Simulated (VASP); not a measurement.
# MoPd2 (Immm) in VASP: a series of runs

Runs on MoPd2. Level: PBEsol. Tasks: single point.

All numbers are computed with VASP 6.6.1; they aren't measurements. Logs are shortened: lines on timing, memory, paths and dates and some standing lists are left out, and cuts for length are marked.

### Step 1. The cell of the first run

The structure is orthorhombic, space group Immm (No. 71). Conventional cell: a = 2.783 Å, b = 3.996 Å, c = 8.336 Å, α = 90.00°, β = 90.00°, γ = 90.00°. Within 3.6 Å of Pd (site symmetry mm2) lie 7 Pd at 2.75 to 2.82 Å and 5 Mo at 2.79 to 2.80 Å. Within 3.7 Å of Mo (site symmetry mmm) lie 2 Mo at 2.78 Å and 10 Pd at 2.79 to 2.80 Å.

### Step 2. Single point, PBEsol (15.45 Å³/atom)

INCAR reads:

```
SYSTEM = MoPd2
PREC = Accurate
ENCUT = 520
EDIFF = 1E-6
ISMEAR = -1
SIGMA = 0.05
LREAL = .False.
LASPH = .True.
NELM = 60
ALGO = Fast
ISIF = 2
LWAVE = .False.
LCHARG = .False.
GGA = PS
NBANDS = 24
```

KPOINTS reads:

```
regular mesh
0
Gamma
  12 12 12
  0 0 0
```

POSCAR reads:

```
MoPd2
1.0
   -1.3916112898      1.9979855567      4.1679450033
    1.3916112898     -1.9979855567      4.1679450033
    1.3916112898      1.9979855567     -4.1679450033
Pd Mo
2 1
Direct
    0.6652031200      0.6652031200      0.0000000000
    0.3347968800      0.3347968800      0.0000000000
    0.0000000000      0.0000000000      0.0000000000
```

Potentials or basis: VASP PAW PBE potentials, release 64 (Pd, Mo_sv).

Launch:

```console
$ cat potpaw_PBE.64/Pd/POTCAR potpaw_PBE.64/Mo_sv/POTCAR > POTCAR
$ mpirun -np 1 vasp_std > vasp.out
```

OUTCAR:

```text
SYSTEM = MoPd2
   PREC = Accurate
   ENCUT = 520
   EDIFF = 1E-6
   ISMEAR = -1
   LREAL = .False.
   LASPH = .True.
   NELM = 60
   ISIF = 2
   GGA = PS

 ion  position               nearest neighbor table
   1  0.665  0.665  0.000-   2 2.75   3 2.79   3 2.80   3 2.80   3 2.80   3 2.80   2 2.82   2 2.82
                             2 2.82   2 2.82
   2  0.335  0.335  0.000-   1 2.75   3 2.79   3 2.80   3 2.80   3 2.80   3 2.80   1 2.82   1 2.82
                             1 2.82   1 2.82
   3  0.000  0.000  0.000-   1 2.79   2 2.79   1 2.80   2 2.80   1 2.80   1 2.80   1 2.80   2 2.80
                             2 2.80   2 2.80

  LATTYP: Found a body centered orthorhombic cell.
 ALAT       =     2.7832225796
 B/A-ratio  =     1.4357353748
 C/A-ratio  =     2.9950497196

  Lattice vectors:

 A1 = (  -1.3916112898,   1.9979855567,   4.1679450033)
 A2 = (   1.3916112898,  -1.9979855567,   4.1679450033)
 A3 = (   1.3916112898,   1.9979855567,  -4.1679450033)

Analysis of symmetry for initial positions (statically):
=====================================================================
 Subroutine PRICEL returns:
 Original cell was already a primitive cell.

 Routine SETGRP: Setting up the symmetry group for a
 body centered orthorhombic supercell.

 Subroutine GETGRP returns: Found  8 space group operations
 (whereof  8 operations were pure point group operations)
 out of a pool of  8 trial point group operations.

The static configuration has the point symmetry D_2h.

Analysis of symmetry for dynamics (positions and initial velocities):
=====================================================================
 Subroutine PRICEL returns:
 Original cell was already a primitive cell.

 Routine SETGRP: Setting up the symmetry group for a
 body centered orthorhombic supercell.

 Subroutine GETGRP returns: Found  8 space group operations
 (whereof  8 operations were pure point group operations)
 out of a pool of  8 trial point group operations.

The dynamic configuration has the point symmetry D_2h.

 Subroutine INISYM returns: Found  8 space group operations
 (whereof  8 operations are pure point group operations),
 and found     1 'primitive' translations

----------------------------------------------------------------------------------------

                                     Primitive cell

  volume of cell :      46.3545

  direct lattice vectors                    reciprocal lattice vectors
    -1.391611290  1.997985557  4.167945003     0.000000000  0.250252059  0.119963195
     1.391611290 -1.997985557  4.167945003     0.359295734  0.000000000  0.119963195
     1.391611290  1.997985557 -4.167945003     0.359295734  0.250252059  0.000000000

  length of vectors
     4.827037789  4.827037789  4.827037789     0.277519840  0.378793602  0.437857874

  position of ions in fractional coordinates (direct lattice)
     0.665203120  0.665203120  0.000000000
     0.334796880  0.334796880  0.000000000
     0.000000000  0.000000000  0.000000000

  ion indices of the primitive-cell ions
   primitive index   ion index
                 1           1
                 2           2
                 3           3

----------------------------------------------------------------------------------------

 KPOINTS: regular mesh

Automatic generation of k-mesh.
 Grid dimensions read from file:
 generate k-points for:   12   12   12

 Generating k-lattice:

  Cartesian coordinates                     Fractional coordinates (reciprocal lattice)
     0.000000000  0.020854338  0.009996933     0.083333333  0.000000000  0.000000000
     0.029941311  0.000000000  0.009996933     0.000000000  0.083333333 -0.000000000
     0.029941311  0.020854338  0.000000000     0.000000000 -0.000000000  0.083333333

  Length of vectors
     0.023126653  0.031566133  0.036488156

  Shift w.r.t. Gamma in fractional coordinates (k-lattice)
     0.000000000  0.000000000  0.000000000

 Subroutine IBZKPT returns following result:
 ===========================================

 Found    280 irreducible k-points:

 Following reciprocal coordinates:
            Coordinates               Weight
  0.000000  0.000000  0.000000      1.000000
  0.083333 -0.000000  0.000000      4.000000
  0.166667 -0.000000  0.000000      4.000000
  0.250000 -0.000000  0.000000      4.000000
  0.333333 -0.000000  0.000000      4.000000
  0.416667 -0.000000  0.000000      4.000000
[... 16 lines left out ...]
  0.250000  0.166667  0.000000      8.000000
  0.333333  0.166667  0.000000      8.000000
 [... further k-points ...]
   k-points           NKPTS =    280   k-points in BZ     NKDIM =    280   number of bands    NBANDS=     24
   number of dos      NEDOS =    301   number of ions     NIONS =      3
   total plane-waves  NPLWV =  46656
   dimension x,y,z NGX =    36 NGY =   36 NGZ =   36
   dimension x,y,z NGXF=    72 NGYF=   72 NGZF=   72
   ions per type =               2   1
   NGX,Y,Z   is equivalent  to a cutoff of  12.40, 12.40, 12.40 a.u.
   NGXF,Y,Z  is equivalent  to a cutoff of  24.80, 24.80, 24.80 a.u.
 SYSTEM =  MoPd2
   PREC   = accura    normal or accurate (medium, high low for compatibility)
   ISTART =      0    job   : 0-new  1-cont  2-samecut
   ICHARG =      2    charge: 1-file 2-atom 10-const
   ISPIN  =      1    spin polarized calculation?
   LNONCOLLINEAR =      F non collinear calculations
   LSORBIT =      F    spin-orbit coupling
   LASPH  =      T    aspherical Exc in radial PAW
   ENCUT  =  520.0 eV  38.22 Ry    6.18 a.u.   8.98  8.98  8.98*2*pi/ulx,y,z
   NELM   =     60;   NELMIN=  2; NELMDL= -5     # of ELM steps
   EDIFF  = 0.1E-05   stopping-criterion for ELM
   LREAL  =      F    real-space projection
   EDIFFG = 0.1E-04   stopping-criterion for IOM
   NSW    =      0    number of steps for IOM
   IBRION =     -1    ionic relax: 0-MD 1-quasi-New 2-CG
   NFREE  =      0    steps in history (QN), initial steepest desc. (CG)
   ISIF   =      2    stress and relaxation
   ISYM   =      2    0-nonsym 1-usesym 2-fastsym
   POTIM  = 0.5000    time-step for ionic-motion
   TEBEG  =    0.0;   TEEND  =   0.0 temperature during run
   PSTRESS=    0.0 pullay stress
   NELECT =      34.0000    total number of electrons
   NUPDOWN=      -1.0000    fix difference up-down
   EMIN   =  10.00;   EMAX   =-10.00  energy-range for DOS
   EFERMI =   0.00;   METHOD = LEGACY
   ISMEAR =    -1;   SIGMA  =   0.05  broadening in eV -4-tet -1-fermi 0-gaus
   EFERMI_NEDOS =   21; number of points for ismear=-14 and -15
   IALGO  =     68    algorithm
   IMIX   =      4    mixing-type and parameters
     AMIX     =   0.40;   BMIX     =  1.00
     AMIX_MAG =   1.60;   BMIX_MAG =  1.00
  volume/ion in A,a.u.               =      15.45       104.27
  Fermi-wavevector in a.u.,A,eV,Ry     =   1.476399  2.789989 29.657350  2.179754
  Thomas-Fermi vector in A             =   2.590930
   LORBIT       =      0    0 simple, 1 ext, 2 COOP (PROOUT), +10 PAW based schemes
   GGA     = PS    functional components
   LHFCALC =     F    Hartree Fock is set to
   AEXX    =    0.0000 exact exchange contribution
   IVDW    =     0    specifies the selected vdW correction
   LEPSILON=     F    determine dielectric tensor
   LRPA    =     F    only Hartree local field effects (RPA)
 non-spin polarized calculation
 RMM-DIIS sequential band-by-band and
  energy-cutoff  :      520.00
  volume of cell :       46.35
 maximum number of plane-waves:      1275
   NGX = 17   NGY = 17   NGZ = 17

 number of electron      34.0000001 magnetization

 Free energy of the ion-electron system (eV)
  ---------------------------------------------------
  ext. energy  EPLUGINS =         0.00000000
  ---------------------------------------------------
  free energy    TOTEN  =       -24.01754179 eV

  energy without entropy =      -23.99801340  energy(sigma->0) =      -24.00777759

 E-fermi :  10.6014     XC(G=0): -13.2934

 val. band max:       10.5948823663   @ k =  -0.1667   0.4167   0.0000
 cond. band min:      10.6034918615   @ k =  -0.0833   0.2500   0.0833
 fundamental gap:      0.0086094952
 Fermi energy:        10.6014499972

 k-point     1 :       0.0000    0.0000    0.0000
  band No.  band energies     occupation
      1     -50.7204      2.00000
      2     -24.8575      2.00000
      3     -24.8053      2.00000
      4     -24.2828      2.00000
      5       3.0566      2.00000
      6       5.7870      2.00000
[... 16 lines left out ...]
     23      19.0232      0.00000
     24      20.0158      0.00000

 k-point     2 :       0.0833   -0.0000    0.0000
  band No.  band energies     occupation
      1     -50.7203      2.00000
      2     -24.8574      2.00000
      3     -24.8066      2.00000
      4     -24.2828      2.00000
      5       3.1608      2.00000
      6       5.7515      2.00000
[... 16 lines left out ...]
     23      18.3011      0.00000
     24      19.1565      0.00000

 k-point     3 :       0.1667   -0.0000    0.0000
  band No.  band energies     occupation
      1     -50.7201      2.00000
      2     -24.8571      2.00000
      3     -24.8099      2.00000
      4     -24.2828      2.00000
      5       3.4643      2.00000
      6       5.6843      2.00000
[... 16 lines left out ...]
     23      18.2746      0.00000
     24      19.0664      0.00000

 k-point     4 :       0.2500   -0.0000    0.0000
  band No.  band energies     occupation
      1     -50.7198      2.00000
      2     -24.8567      2.00000
      3     -24.8145      2.00000
      4     -24.2827      2.00000
      5       3.9372      2.00000
      6       5.5446      2.00000
[... 16 lines left out ...]
     23      18.3735      0.00000
     24      19.8373      0.00000

 k-point     5 :       0.3333   -0.0000    0.0000
  band No.  band energies     occupation
      1     -50.7195      2.00000
      2     -24.8564      2.00000
      3     -24.8190      2.00000
      4     -24.2827      2.00000
      5       4.5178      2.00000
      6       5.2430      2.00000
[... 16 lines left out ...]
     23      18.4286      0.00000
     24      21.0945      0.00000

 k-point     6 :       0.4167   -0.0000    0.0000
  band No.  band energies     occupation
      1     -50.7193      2.00000
      2     -24.8561      2.00000
      3     -24.8223      2.00000
      4     -24.2827      2.00000
      5       4.9934      2.00000
      6       5.1133      2.00000
[... 16 lines left out ...]
     23      18.4776      0.00000
     24      22.4593      0.00000
[... 379 lines left out ...]
 k-point    21 :       0.0833    0.1667    0.0000
  band No.  band energies     occupation
      1     -50.6984      2.00000
      2     -24.8362      2.00000
      3     -24.7850      2.00000
      4     -24.4838      2.00000
      5       3.9488      2.00000
      6       5.9176      2.00000
[... 16 lines left out ...]
     23      19.2301      0.00000
     24      20.4516      0.00000

 k-point    22 :       0.1667    0.1667    0.0000
  band No.  band energies     occupation
      1     -50.6982      2.00000
      2     -24.8362      2.00000
      3     -24.7880      2.00000
      4     -24.4836      2.00000
      5       4.2712      2.00000
      6       5.9073      2.00000
[... 16 lines left out ...]
     23      19.3265      0.00000
     24      20.7999      0.00000

 k-point    23 :       0.2500    0.1667    0.0000
  band No.  band energies     occupation
      1     -50.6980      2.00000
      2     -24.8361      2.00000
      3     -24.7922      2.00000
      4     -24.4834      2.00000
      5       4.7282      2.00000
      6       5.6663      2.00000
[... 16 lines left out ...]
     23      19.0855      0.00000
     24      21.8815      0.00000

 k-point    24 :       0.3333    0.1667    0.0000
  band No.  band energies     occupation
      1     -50.6977      2.00000
      2     -24.8359      2.00000
      3     -24.7964      2.00000
      4     -24.4831      2.00000
      5       5.2603      2.00000
      6       5.5014      2.00000
[... 16 lines left out ...]
     23      18.9244      0.00000
     24      22.8702      0.00000

 [... further k-points ...]
[... 5 lines left out ...]
  --------------------------------------------------------------------------------------
  -------------------------------------------------------------------------------------
  Total       -3.7520239     -3.8816901     -3.9127059      0.0000000      0.0000000      0.0000000
  in kB     -129.6832605   -134.1649833   -135.2369999      0.0000000      0.0000000      0.0000000
  external PRESSURE =    -133.0284146 kB  Pullay stress =       0.0000000 kB

 VOLUME and BASIS-vectors are now :
 -----------------------------------------------------------------------------
  energy-cutoff  :      520.00
  volume of cell :       46.35
      direct lattice vectors                 reciprocal lattice vectors
    -1.391611290  1.997985557  4.167945003     0.000000000  0.250252059  0.119963195
     1.391611290 -1.997985557  4.167945003     0.359295734  0.000000000  0.119963195
     1.391611290  1.997985557 -4.167945003     0.359295734  0.250252059  0.000000000

 POSITION                                       TOTAL-FORCE (eV/Angst)
 -----------------------------------------------------------------------------------
      0.00000      0.00000      5.54506        -0.000000      0.000000     -0.056868
      0.00000      0.00000      2.79083        -0.000000     -0.000000      0.056868
      0.00000      0.00000      0.00000         0.000000     -0.000000     -0.000000
 -----------------------------------------------------------------------------------
    total drift:                                0.000000      0.000000      0.000000

  FREE ENERGIE OF THE ION-ELECTRON SYSTEM (eV)
  ---------------------------------------------------
  free  energy   TOTEN  =       -24.0175417921 eV

  energy  without entropy=      -23.9980133952  energy(sigma->0) =      -24.00777759
```

Wall time 6.2 min (1 thread of Intel Xeon Platinum 8488C (Sapphire Rapids), shared host); peak memory 0.43 GiB.

Results:

* Free energy: -24.0175 eV
* Pressure: -13.3 GPa
* Largest force: 0.057 eV/Å
* Band gap on the k mesh: zero (bands 17 and 18 overlap by 2.01 eV)

Forces on the atoms (eV/Å):
```
Pd   0.000  0.000 -0.057
Pd   0.000  0.000  0.057
Mo   0.000  0.000  0.000
```

Stress tensor (GPa, compression positive):
```
-12.97   0.00   0.00
  0.00 -13.42   0.00
  0.00   0.00 -13.52
```

Levels at points of the mesh, in eV from the Fermi level:
```csv
k point,band 13,band 14,band 15,band 16,band 17,band 18,band 19,band 20,band 21,band 22
"(0.00, 0.00, 0.00)",-2.52,-2.11,-1.94,-1.62,-1.28,-0.85,1.20,1.91,5.30,7.09
"(0.50, 0.00, 0.00)",-2.59,-1.94,-1.87,-1.19,-1.18,0.56,0.73,1.15,1.65,1.94
"(0.00, 0.50, 0.00)",-1.76,-1.60,0.02,0.29,0.39,1.06,1.60,1.98,2.99,5.06
"(0.50, 0.50, 0.00)",-2.28,-2.15,-0.85,-0.50,0.43,0.57,0.73,2.57,6.13,6.46
"(0.50, 0.50, 0.50)",-2.53,-1.87,-1.72,-1.72,-1.02,1.16,1.41,1.74,2.05,2.65
```

Caveat: the cell stands under tension; the PAW data sets were made with another functional, which shifts forces and pressure a little.

### Step 3. Single point, PBEsol (15.75 Å³/atom)

This run uses another cell than the first one, of 15.75 Å³/atom.

INCAR reads:

```
ALGO = Fast ; EDIFF = 1E-6
ENCUT = 520 ; GGA = PS
ISIF = 2 ; ISMEAR = -1
LASPH = T ; LCHARG = T
LELF = T ; LREAL = F
LVHAR = T ; LWAVE = F
NBANDS = 24 ; NELM = 80
PREC = Accurate ; SIGMA = 0.05
```

KPOINTS reads:

```
k-points
0
Gamma
  12 12 12
```

POSCAR reads:

```
MoPd2
1.0
   -1.4004752949      2.0107119225      4.1944931395
    1.4004752949     -2.0107119225      4.1944931395
    1.4004752949      2.0107119225     -4.1944931395
Pd Mo
2 1
Direct
    0.6652031200      0.6652031200      0.0000000000
    0.3347968800      0.3347968800      0.0000000000
    0.0000000000      0.0000000000      0.0000000000
```

Potentials or basis: VASP PAW PBE potentials, release 64 (Pd, Mo_sv).

Launch:

```console
$ cat potpaw_PBE.64/Pd/POTCAR potpaw_PBE.64/Mo_sv/POTCAR > POTCAR
$ mpirun -np 1 vasp_std > vasp.out
```

Run time: 5.3 min. Hardware: 1 thread of Intel Xeon Platinum 8488C (Sapphire Rapids), shared host; peak memory 0.44 GiB.

It converged, with:

| Item | Value |
| --- | --- |
| Free energy | -23.9346 eV |
| Pressure | -16.6 GPa |
| Largest force | 0.075 eV/Å |
| Band gap on the k mesh | zero (bands 17 and 18 overlap by 1.96 eV) |

Forces in eV/Å, atoms in the order of the input:
```
Pd   0.000  0.000 -0.075
Pd   0.000  0.000  0.075
Mo   0.000  0.000  0.000
```

Stress tensor (GPa, compression positive):
```
-16.25   0.00   0.00
  0.00 -16.70   0.00
  0.00   0.00 -16.82
```

Levels at points of the mesh, in eV from the Fermi level:
```csv
k point,band 13,band 14,band 15,band 16,band 17,band 18,band 19,band 20,band 21,band 22
"(0.00, 0.00, 0.00)",-2.46,-2.06,-1.89,-1.57,-1.26,-0.83,1.17,1.86,5.21,6.97
"(0.50, 0.00, 0.00)",-2.52,-1.88,-1.83,-1.17,-1.17,0.57,0.71,1.11,1.60,1.89
"(0.00, 0.50, 0.00)",-1.72,-1.56,0.01,0.29,0.38,1.03,1.55,1.93,2.96,4.94
"(0.50, 0.50, 0.00)",-2.23,-2.08,-0.84,-0.49,0.42,0.59,0.71,2.50,6.01,6.34
"(0.50, 0.50, 0.50)",-2.46,-1.82,-1.68,-1.67,-1.01,1.12,1.37,1.69,1.99,2.63
```

Caveat: the cell stands under tension; the PAW data sets were made with another functional, which shifts forces and pressure a little.

(Continued in part 2 of 2.)
